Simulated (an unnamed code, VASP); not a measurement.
**HfO2 in two plane-wave programs**

One calculation is typed for both programs; each brings its own data sets. How far apart do they land? The structure shown is the end of the unnamed-code relaxation below.

Program: the unnamed code. Level of theory: plane waves, with VASP 6.6.1 beside it; LDA. Results are calculated unless marked as measured.

### 1. Starting point

Symmetry: I4/mmm, No. 139, tetragonal system. Conventional cell: a = 3.431 Å, b = 3.431 Å, c = 5.067 Å, α = 90.00°, β = 90.00°, γ = 90.00°. O has 4 Hf at 2.13 Å nearest. Nearest to Hf lie 8 O at 2.13 Å. Farther neighbours and most contacts between anions are not listed.

Coordinates:

```cif
data_structure
_symmetry_space_group_name_H-M 'P 1'
_symmetry_Int_Tables_number 1
_cell_length_a 3.5077
_cell_length_b 3.5077
_cell_length_c 3.4307
_cell_angle_alpha 60.724
_cell_angle_beta 60.724
_cell_angle_gamma 58.552
_cell_volume 29.82
loop_
_atom_site_label
_atom_site_type_symbol
_atom_site_fract_x
_atom_site_fract_y
_atom_site_fract_z
_atom_site_occupancy
O1 O 0.25000 0.25000 0.25000 1
O2 O 0.75000 0.75000 0.75000 1
Hf3 Hf 0.00000 0.00000 0.00000 1
```

### 2. The unnamed code: relaxation, LDA

The unnamed code runs on its PAW soft_1 files.

This run makes the geometry at which the two programs are then compared.

Contents of input.yaml:

```yaml
crystal:
  lattice:
    - [0.0, 2.4258402623, 2.5220583451]
    - [2.4258402623, 0.0, 2.5220583451]
    - [2.4258402623, 2.4258402623, 0.0]
  atoms:
    - { symbol: O, position: [0.25, 0.25, 0.25] }
    - { symbol: O, position: [0.75, 0.75, 0.75] }
    - { symbol: Hf, position: [0.0, 0.0, 0.0] }
  conventional_axes: [[-1, 1, 1], [1, -1, 1], [1, 1, -1]]
kpoints:
  mp_grid: { grid: [8, 8, 8] }
hamiltonian:
  xc: lda
  pseudopotentials: { kind: paw, paw: { folder: soft_1 }, xc_functional: pbe }
scf:
  occupations: { method: fixed }
output:
  forces: true
  stress: true
  eigenvalues: true
relax:
  adjacent_minimum: "off"
  f_tol: 0.001
  max_steps: 60
  cell: { stress_tol: 0.01, fix: [a, b, gamma] }
```

Run with:

```
> dft run input.yaml --threads 8 --pin off --max-ram 20480MiB --backend cpu --events-out ev --progress --plain --runs-dir out
```

Numbers of over 12 decimals in the logs are rounded to 6 here.

Log:

```text
Engine: dft, aarch64-unknown-linux-gnu
Pseudopotentials: kind: paw
Pseudopotential: O, paw, valence charge 6, recommended cutoff 420 eV (normal), soft_1/O.paw
Pseudopotential: Hf, paw, valence charge 26, recommended cutoff 420 eV (normal), soft_1/Hf.paw
Functional definition: SPW92
  exchange = slater_x
  correlation = pw_c
Crystal: 3 atoms, lattice volume = 29.683 Å³
Basis set: ecut = 420 eV, 561 PW (Γ)
Bands: 23, of which v1, the nominal top of the filled ones, is band 19 counted from 1 (18 counted from 0)
Symmetry: 16 space group operations
Space group: I4/mmm (ITA 139), of the structure as read, at distance tolerance 3.1e-5 Å
k-points: 59 of 512
Non-local potential: O, projectors of the file, l = 0: 2, l = 1: 2, l = 2: 1
Non-local potential: Hf, projectors of the file, l = 0: 3, l = 1: 2, l = 2: 2, l = 3: 3
PAW form: soft (Blöchl's): semilocal exchange-correlation on the pseudo side does not see the compensation charge
PAW frozen core: O, regenerated for the run's functional, and the local potential with it (the file was generated under x = pbe(κ = 0.804, μ = 0.219515), c = pbe(β = 0.066725))
PAW frozen core: Hf, regenerated for the run's functional, and the local potential with it (the file was generated under x = pbe(κ = 0.804, μ = 0.219515), c = pbe(β = 0.066725))
PAW one-centre angular grid: O, 110 points (default); XC on 64 Gauss nodes
PAW one-centre angular grid: Hf, 590 points (default); XC on 64 Gauss nodes
Initial density: superposition of atomic densities (chi_scale 0.1, normalization cell, long waves kept (reshape's long-wave potential 0.00 eV rms))
Initial wavefunctions: pseudopotential atomic-orbital guess
Functional: x = slater, c = lda
SCF iter   1: F=—  HF=-16594.209933 eV  |F-HF|=—  |Δ(HF+E_count)|=         —  Δρ=9.17e-2  dr2=1.95e0  ethr=3.10e-3  ⟨swp⟩=4.1  Hψ=4558  notcnv=0  defer=108
preconditioner: auto → none  [insulator: Δε(μ)=2.855 eV  Ē_g=19.704 eV  n_scr=14 (ndim 8)  ℏωp=40.9 eV  f_vac=0.000  ε∞_Penn≈5.3]
SCF iter   2: F=—  HF=-16593.573294 eV  |F-HF|=—  |Δ(HF+E_count)|=   6.37e-1  Δρ=3.35e-2  dr2=2.57e-1  ethr=3.10e-3  ⟨swp⟩=2.3  Hψ=3188  notcnv=0  defer=98
SCF iter   3: F=—  HF=-16593.515594 eV  |F-HF|=—  |Δ(HF+E_count)|=   5.77e-2  Δρ=2.50e-2  dr2=1.06e-1  ethr=6.76e-4  ⟨swp⟩=2.1  Hψ=2377  notcnv=0  defer=118
SCF iter   4: F=—  HF=-16593.490198 eV  |F-HF|=—  |Δ(HF+E_count)|=   2.54e-2  Δρ=5.52e-3  dr2=4.51e-3  ethr=2.79e-4  ⟨swp⟩=2.4  Hψ=2703  notcnv=0  defer=118
SCF iter   5: F=—  HF=-16593.492276 eV  |F-HF|=—  |Δ(HF+E_count)|=   2.08e-3  Δρ=2.72e-3  dr2=7.01e-4  ethr=1.19e-5  ⟨swp⟩=2.1  Hψ=2786  notcnv=0  defer=118
SCF iter   6: F=—  HF=-16593.492616 eV  |F-HF|=—  |Δ(HF+E_count)|=   3.40e-4  Δρ=2.31e-4  dr2=4.51e-6  ethr=1.85e-6  ⟨swp⟩=2.0  Hψ=2182  notcnv=0  defer=115
SCF iter   7: F=—  HF=-16593.492620 eV  |F-HF|=—  |Δ(HF+E_count)|=   3.70e-6  Δρ=1.47e-5  dr2=1.44e-8  ethr=2.63e-10  ⟨swp⟩=6.8  Hψ=8639  notcnv=0
SCF iter   8: F=-16593.492620 eV  HF=-16593.492620 eV  |F-HF|=2.91e-10  |Δ(HF+E_count)|=   1.98e-8  Δρ=1.52e-6  dr2=2.95e-10  ethr=3.79e-11  ⟨swp⟩=5.0  Hψ=5349  notcnv=0
SCF 1 converged in 8 iterations: F = -16593.492620 eV  dr2 = 2.95e-10
  greatest PAW one-centre occupation: 0.999 electrons in one spin orbital (limit 2), on the Hf atom at site 2 (counted from 0), in its partial waves of l = 3
relax step   1: F+E_penalty+E_count = -16593.49261966 eV  Δ(F+E_penalty+E_count) = +0.000e0 eV  max|allowed force component| = 8.674e-19 eV/Å  Δτ_max = 0.0000 Å  P = +16.609 GPa  Ω = 29.683 Å³  fix = [a, b, gamma]  reactions: a +23.365, b +23.365 GPa  (8 SCF iters, dr2 threshold 1.00e-7 eV, accepted)
[...]
relax step   4: F+E_penalty+E_count = -16593.49318683 eV  Δ(F+E_penalty+E_count) = -3.429e-6 eV  max|allowed force component| = 3.469e-18 eV/Å  Δτ_max = 0.0000 Å  P = +15.026 GPa  Ω = 29.816 Å³  energy of the carried Pulay correction = -7.172e-4 eV  fix = [a, b, gamma]  reactions: a +22.538, b +22.538 GPa  (5 SCF iters, dr2 threshold 5.06e-10 eV, accepted)
[...]
relax step   5: F+E_penalty+E_count = -16593.49386418 eV  Δ(F+E_penalty+E_count) = -6.773e-4 eV  max|allowed force component| = 3.469e-18 eV/Å  Δτ_max = 0.0000 Å  P = +15.071 GPa  Ω = 29.816 Å³  fix = [a, b, gamma]  reactions: a +22.568, b +22.568 GPa  stress off target by 7.50e-2 GPa on what of the cell is left free  SCF on the basis re-selected at this cell (its energy is not comparable with the rows above)  (6 SCF iters)
[...]
relax step   6: F+E_penalty+E_count = -16593.49384893 eV  Δ(F+E_penalty+E_count) = +1.525e-5 eV  max|allowed force component| = 8.415e-30 eV/Å  Δτ_max = 0.0000 Å  P = +15.037 GPa  Ω = 29.819 Å³  energy of the carried Pulay correction = -1.601e-5 eV  fix = [a, b, gamma]  reactions: a +22.551, b +22.551 GPa  (3 SCF iters, dr2 threshold 1.41e-8 eV, accepted)
[...]
relax step   7: F+E_penalty+E_count = -16593.49384893 eV  Δ(F+E_penalty+E_count) = -1.462e-9 eV  max|allowed force component| = 1.578e-30 eV/Å  Δτ_max = 0.0000 Å  P = +15.037 GPa  Ω = 29.819 Å³  fix = [a, b, gamma]  reactions: a +22.551, b +22.551 GPa  stress off target by 8.80e-3 GPa on what of the cell is left free  SCF on the basis re-selected at this cell (its energy is not comparable with the rows above)  (5 SCF iters)
basis re-selected at this cell: Δ(F+E_penalty+E_count) = -1.462e-9 eV, ΔP = +0.000 GPa vs the last step (what re-selecting the basis moved, of the pressure what is left beyond the Pulay correction that the steps carried, after the strain that the cell walked since its last selection, with what the two solves' SCF thresholds leave and, on support functions, any second-order correction that the steps lacked; it is no m [...]
SCF converged after 5 iterations
Free energy (F): -16593.493849 eV
Harris-Foulkes:  -16593.493849 eV  (|F-HF|=7.28e-12)
Internal energy: -16593.493849 eV  (E = F + TS)
E sigma→0 (E₀):  -16593.493849 eV
Fermi energy:    16.392926 eV
--- Per-component energies (eV) ---
  E_band       = 64.258602
  E_kinetic    = 748.848294
  E_local      = -6728.307860  (includes V_loc(G=0)·N_el)
  E_nonlocal   = 188.511197
  E_hartree    = 3228.712482
  E_xc         = -407.254806
  E_vxc        = -438.790841  (∫ρ·V_xc dr)
  E_paw        = -7762.882451  (= ΣΔE_a)
  E_vpaw       = -163.428728  (= ΣTr[D̂ρ^β])
  E_aug_tail   = 0.001601  (compensation charges beyond the density's cutoff)
  E_ewald      = -5863.773237
  E_core_change = 2.650931  (= ΣΔE_core)
  E_smearing   = -0.000000  (= −TS)
  E_closure    = 0.000000  (closes the sum)
  Σ components = -16593.493849   (vs F -16593.493849, Δ=0.00e0)
--- Forces (eV/Å), atoms counted from 1 ---
  atom   1  O      0.00000000     0.00000000     0.00000000
  atom   2  O      0.00000000     0.00000000     0.00000000
  atom   3  Hf    -0.00000000     0.00000000    -0.00000000
  max |Σ_I F_I| component: 2.37e-30 eV/Å
--- Stress (GPa, compression-positive) ---
       22.550947       0.000000       0.000000
        0.000000      22.550947       0.000000
        0.000000       0.000000       0.008805
  P = ⅓ Tr σ = 15.0369 GPa (150.369 kbar)
--- Band table (eV; the first three rows and the last of 59) ---
  k-point 0: bands = [... 15 lower, 10.2058, 15.1495, 15.7486, 15.7486, 19.6851, 20.3226, 22.6049, 27.5778]
  k-point 1: bands = [... 15 lower, 10.7054, 14.7875, 15.3156, 15.3951, 20.0988, 20.6387, 23.1795, 26.7898]
  k-point 2: bands = [... 15 lower, 11.8811, 14.0385, 14.5848, 14.7641, 20.7669, 21.0352, 23.6494, 26.2099]
  k-point 58: bands = [... 15 lower, 12.5300, 14.5765, 14.5765, 15.9053, 19.9537, 21.9782, 23.0638, 24.8139]
--- Relaxed structure (5 steps of the walk, 5 accepted, 2 SCFs on fresh bases) ---
  F+E_penalty+E_count = -16593.49384893 eV   max|allowed force component| = 1.578e-30 eV/Å   (the final SCF, on the basis selected at the relaxed cell)
  cell:  # Å, volume = 29.8192 Å³
    - [0.0, 2.4258402623, 2.533622]
    - [2.4258402623, 0.0, 2.533622]
    - [2.4258402623, 2.4258402623, 0.0]
  atoms:
    - { symbol: O, position: [0.25, 0.25, 0.25] }
    - { symbol: O, position: [0.750000, 0.750000, 0.750000] }
    - { symbol: Hf, position: [0, 0, 0] }
```

It took 5.2 s on 8 threads of Arm Neoverse N1, shared host; peak memory 0.37 GiB.

In the SCF lines HF is the Harris–Foulkes energy and dr2 the Hartree energy of the density residual, in eV; the loop may stop once dr2 is under the threshold and the program's other checks hold. Hψ counts applications of the Hamiltonian.

### 3. VASP: single point, LDA, pair 1

The same cell, functional (in two slightly different forms) and mesh now go to VASP, with its own data sets.

Lines of VASP's logs that name or quote its potential files are left out.

Contents of INCAR:

```
SYSTEM = HfO2
PREC = Accurate
ENCUT = 600
EDIFF = 1E-06
NELM = 120
ISMEAR = 0
SIGMA = 0.01
LREAL = .FALSE.
ALGO = Normal
GGA = PW92
NBANDS = 17
LASPH = .TRUE.
LORBIT = 11
LWAVE = .FALSE.
LCHARG = .FALSE.
ISIF = 2
GGA_COMPAT = .FALSE.
EFERMI = MIDGAP
KPAR = 2
```

Contents of POSCAR:

```
HfO2
1.0
    0.0000000000      2.4258402623      2.5336216773
    2.4258402623      0.0000000000      2.5336216773
    2.4258402623      2.4258402623      0.0000000000
O Hf
2 1
Direct
    0.2500000000      0.2500000000      0.2500000000
    0.7500000000      0.7500000000      0.7500000000
    0.0000000000      0.0000000000      0.0000000000
```

Contents of KPOINTS:

```
Automatic mesh
0
Gamma
8 8 8
0 0 0
```

Potentials, in the order of the species: O and Hf_pv (LDA family, release 64).

Run with:

```
> mpirun -np 2 vasp_std
```

Log:

```text
[banner, memory and clock lines left out]
running    2 mpi-ranks, on    1 nodes
 distrk:  each k-point on    1 cores,    2 groups
 distr:  one band on    1 cores,    1 groups

 POSCAR found type information on POSCAR O Hf
 POSCAR found :  2 types and       3 ions
|                                                                             |
|               ----> ADVICE to this user running VASP <----                  |
|                                                                             |
|     You enforced a specific xc type in the INCAR file but a different       |
|     [... a line on the potential file left out ...]
|     I HOPE YOU KNOW WHAT YOU ARE DOING!                                     |
|                                                                             |

 LDA part: xc-table for (Slater(with rela. corr.)+PW92), standard interpolation
 POSCAR, INCAR and KPOINTS ok, starting setup
 FFT: planning ... GRIDC
 FFT: planning ... GRID_SOFT
 FFT: planning ... GRID
 WAVECAR not read
 entering main loop
       N       E                     dE             d eps       ncg     rms          rms(c)
DAV:   1     0.100798921741E+03    0.10080E+03   -0.14135E+04  2006   0.145E+03
DAV:   2    -0.346401742088E+02   -0.13544E+03   -0.13096E+03  2627   0.319E+02
DAV:   3    -0.385570716867E+02   -0.39169E+01   -0.39059E+01  2365   0.492E+01
DAV:   4    -0.385783915283E+02   -0.21320E-01   -0.21315E-01  2529   0.391E+00
DAV:   5    -0.385785233299E+02   -0.13180E-03   -0.13180E-03  2434   0.288E-01    0.597E+01
DAV:   6    -0.331816352150E+02    0.53969E+01   -0.21572E+01  2048   0.345E+01    0.493E+01
DAV:   7    -0.330469238946E+02    0.13471E+00   -0.65138E-01  2307   0.707E+00    0.312E+01
DAV:   8    -0.330042517899E+02    0.42672E-01   -0.15658E-01  2068   0.383E+00    0.747E+00
DAV:   9    -0.329931252396E+02    0.11127E-01   -0.33145E-02  2112   0.157E+00    0.241E+00
DAV:  10    -0.329927946714E+02    0.33057E-03   -0.19881E-03  2416   0.355E-01    0.821E-02
DAV:  11    -0.329927930324E+02    0.16390E-05   -0.11326E-04  2452   0.892E-02    0.469E-02
DAV:  12    -0.329927935624E+02   -0.52999E-06   -0.48291E-06  2456   0.177E-02
   1 F= -.32992794E+02 E0= -.32992794E+02  d E =0.000000E+00
```

Hardware: 2 MPI ranks of AMD EPYC 7571, shared host.

Parts of OUTCAR (step 3):

```text
ion  position               nearest neighbor table
   1  0.250  0.250  0.250-   3 2.13   3 2.13   3 2.13   3 2.13
   2  0.750  0.750  0.750-   3 2.13   3 2.13   3 2.13   3 2.13
   3  0.000  0.000  0.000-   2 2.13   2 2.13   2 2.13   1 2.13   2 2.13   1 2.13   1 2.13   1 2.13

  LATTYP: Found a body centered tetragonal cell.
 ALAT       =     3.4306561991
 C/A-ratio  =     1.4770478476

 Subroutine GETGRP returns: Found 16 space group operations
 (whereof 16 operations were pure point group operations)

The static configuration has the point symmetry D_4h.

 Found     59 irreducible k-points:

   k-points           NKPTS =     59   k-points in BZ     NKDIM =     59   number of bands    NBANDS=     17

   dimension x,y,z NGX =    28 NGY =   28 NGZ =   28
   dimension x,y,z NGXF=    56 NGYF=   56 NGZF=   56

   ENCUT  =  600.0 eV  44.10 Ry    6.64 a.u.   7.01  7.01  6.85*2*pi/ulx,y,z

   NELECT =      22.0000    total number of electrons

 k-points in reciprocal lattice and weights: Automatic mesh
   0.00000000  0.00000000  0.00000000       0.002
   0.12500000 -0.00000000  0.00000000       0.016
   0.25000000 -0.00000000  0.00000000       0.016
   0.37500000 -0.00000000  0.00000000       0.016
   0.50000000 -0.00000000  0.00000000       0.008
   0.12500000  0.12500000  0.00000000       0.004
   0.25000000  0.12500000  0.00000000       0.016
   0.37500000  0.12500000  0.00000000       0.016
   0.50000000  0.12500000  0.00000000       0.016
[...]
-0.37500000  0.12500000  0.50000000       0.008
  -0.25000000  0.25000000  0.50000000       0.004

 average (electrostatic) potential at core
       1 -69.9255       2 -69.9255       3 -36.4211

 E-fermi :   6.7099

 k-point     1 :       0.0000    0.0000    0.0000
  band No.  band energies     occupation
    ...
      7      -1.1241      2.00000
      8      -1.0685      2.00000
      9       3.8075      2.00000
     10       4.4195      2.00000
     11       4.4195      2.00000
     12       8.3699      0.00000
     13       9.0012      0.00000
     14      11.3675      0.00000
     15      16.2708      0.00000
     16      16.3691      0.00000
    ...

 k-point     2 :       0.1250   -0.0000    0.0000
  band No.  band energies     occupation
    ...
      7      -0.9282      2.00000
      8      -0.5981      2.00000
      9       3.4546      2.00000
     10       3.9921      2.00000
     11       4.0691      2.00000
     12       8.7848      0.00000
     13       9.3207      0.00000
     14      11.9413      0.00000
     15      15.4837      0.00000
     16      15.9965      0.00000
    ...

 k-point     3 :       0.2500   -0.0000    0.0000
  band No.  band energies     occupation
    ...
      7      -0.4995      2.00000
      8       0.5420      2.00000
      9       2.7311      2.00000
     10       3.2674      2.00000
     11       3.4423      2.00000
     12       9.4569      0.00000
     13       9.7231      0.00000
     14      12.3793      0.00000
     15      14.9275      0.00000
     16      15.4465      0.00000
    ...

  Total        3.4248401      3.4248401     -0.8627604      0.0000000      0.0000000      0.0000000
  in kB      184.0156329    184.0156329    -46.3558588      0.0000000      0.0000000      0.0000000
  external PRESSURE =     107.2251356 kB  Pullay stress =       0.0000000 kB

  energy-cutoff  :      600.00
  volume of cell :       29.82
      direct lattice vectors                 reciprocal lattice vectors
     0.000000000  2.425840262  2.533621677    -0.206114148  0.206114148  0.197345959
     2.425840262  0.000000000  2.533621677     0.206114148 -0.206114148  0.197345959
     2.425840262  2.425840262  0.000000000     0.206114148  0.206114148 -0.197345959

 POSITION                                       TOTAL-FORCE (eV/Angst)
 -----------------------------------------------------------------------------------
      1.21292      1.21292      1.26681         0.000000      0.000000     -0.000000
      3.63876      3.63876      3.80043        -0.000000     -0.000000      0.000000
      0.00000      0.00000      0.00000         0.000000      0.000000     -0.000000
 -----------------------------------------------------------------------------------
    total drift:                                0.000000      0.000000      0.000000

  FREE ENERGIE OF THE ION-ELECTRON SYSTEM (eV)
  ---------------------------------------------------
  free  energy   TOTEN  =       -32.9927935624 eV

  energy  without entropy=      -32.9927935624  energy(sigma->0) =      -32.99279356

 total charge
# of ion       s       p       d       tot
------------------------------------------
    1        1.552   3.588   0.000   5.140
    2        1.552   3.588   0.000   5.140
    3        0.322   6.702   1.550   8.574
--------------------------------------------------
tot          3.426  13.878   1.550  18.854

[... 3 further parts left out ...]
```

The run ends at a pressure of 10.72 GPa.

### 4. Comparison

Known differences besides the potentials themselves: fixed occupations in the unnamed code, narrow Gaussian smearing in VASP; the data sets hold 38 valence electrons in the unnamed code (on its PAW soft_1 files) and 22 in VASP; the cutoff is 420 eV in the unnamed code and 600 eV in VASP; VASP's log shows a relativistic correction to its local exchange, the unnamed code's none; the unnamed code's pressure holds a Pulay correction, VASP's none. Total energies have different zeros and are not compared.

Compared:

```
              quantity  unnamed  VASP  difference
        pressure (GPa)   15.04  10.72       +4.31
gap on the k mesh (eV)   3.292  3.320      -0.028
```

A gap on the mesh is an upper bound, since the band edges may lie between its points; neither run holds spin-orbit coupling, which can move the band edges of a compound of Hf.

### 5. The unnamed code: relaxation, LDA

This run makes the geometry at which the two programs are then compared. The cell compared in this pair holds 30.30 Å³, against 29.82 Å³ for the pair before.

The structure compared here is the end of the unnamed-code relaxation.

input.yaml, as its differences from that of step 2:

```diff
@@ -2,5 +2,5 @@
   lattice:
-    - [0.0, 2.4258402623, 2.5220583451]
-    - [2.4258402623, 0.0, 2.5220583451]
-    - [2.4258402623, 2.4258402623, 0.0]
+    - [0.0, 2.4508489248, 2.5111553753]
+    - [2.4508489248, 0.0, 2.5111553753]
+    - [2.4508489248, 2.4508489248, 0.0]
   atoms:
```

Run with:

```
> dft run input.yaml --threads 8 --pin off --max-ram 20480MiB --backend cpu --events-out ev --progress --plain --runs-dir out
```

Log:

```text
[...]
Crystal: 3 atoms, lattice volume = 30.167 Å³
Basis set: ecut = 420 eV, 577 PW (Γ)
Bands: 23, of which v1, the nominal top of the filled ones, is band 19 counted from 1 (18 counted from 0)
Symmetry: 16 space group operations
[...]
k-points: 59 of 512
[...]
--- Relaxed structure (5 steps of the walk, 5 accepted, 2 SCFs on fresh bases) ---
[...]
cell:  # Å, volume = 30.2983 Å³
    - [0.0, 2.4508489248, 2.522058]
    - [2.4508489248, 0.0, 2.522058]
    - [2.4508489248, 2.4508489248, 0.0]
  atoms:
    - { symbol: O, position: [0.250000, 0.250000, 0.25] }
    - { symbol: O, position: [0.75, 0.75, 0.75] }
    - { symbol: Hf, position: [0, 0, 0] }
[key lines of the parts left out:]
SCF converged after 5 iterations
Free energy (F): -16593.565048 eV
Fermi energy:    15.989537 eV
P = ⅓ Tr σ = 9.6910 GPa (96.910 kbar)
```

Run time: 5.2 s. Hardware: 8 threads of Arm Neoverse N1, shared host; peak memory 0.37 GiB.

(Continued in part 2 of 2.)

[Lines on the potential files, build, host, timing and source positions are cut from VASP's logs without a mark.]

[Logs are printed without paths, hosts, clocks, repeated set-up lines and the standing remarks that a program may print on its own settings, such as how far it seeks lower states.]

[Hosts, paths, dates, database ids (printed as entryN), source tags and the programs' standing remarks are cut or masked in the printed files.]

[VASP runs that did not converge can be left out without a line of their own.]
